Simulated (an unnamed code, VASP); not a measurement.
## MgCu4Sn: VASP beside the unnamed code

```
Mg Cu Sn
1.0
     0.00000    3.52100    3.52100
     3.52100    0.00000    3.52100
     3.52100    3.52100    0.00000
Mg Cu Sn
1 4 1
Direct
  0.75000 0.75000 0.75000
  0.37500 0.87500 0.37500
  0.37500 0.37500 0.87500
  0.37500 0.37500 0.37500
  0.87500 0.37500 0.37500
  0.00000 0.00000 0.00000
```

Alike in both runs: task single point; functional PBE; k mesh 9 × 9 × 9; occupations fermi-dirac, width 0.08 eV; no spin polarisation.

|  | VASP | unnamed code |
| --- | --- | --- |
| version | VASP 6.6.1 | unnamed code |
| potentials or method | VASP PAW PBE potentials, release 64 (Mg, Cu, Sn_d), cutoff 520 eV | all-electron LAPW, scalar-relativistic |

VASP gave:

| Property | Result |
| --- | --- |
| pressure (GPa) | 3.0 |
| rms of the force components (eV/Å) | 0.065 |

Question: What did the unnamed code give for the same quantities?

Answer: Pressure (GPa): 1.9; rms of the force components (eV/Å): 0.063.

The unnamed code ran all-electron here, so the differences hold the error of VASP's frozen core and of both bases.
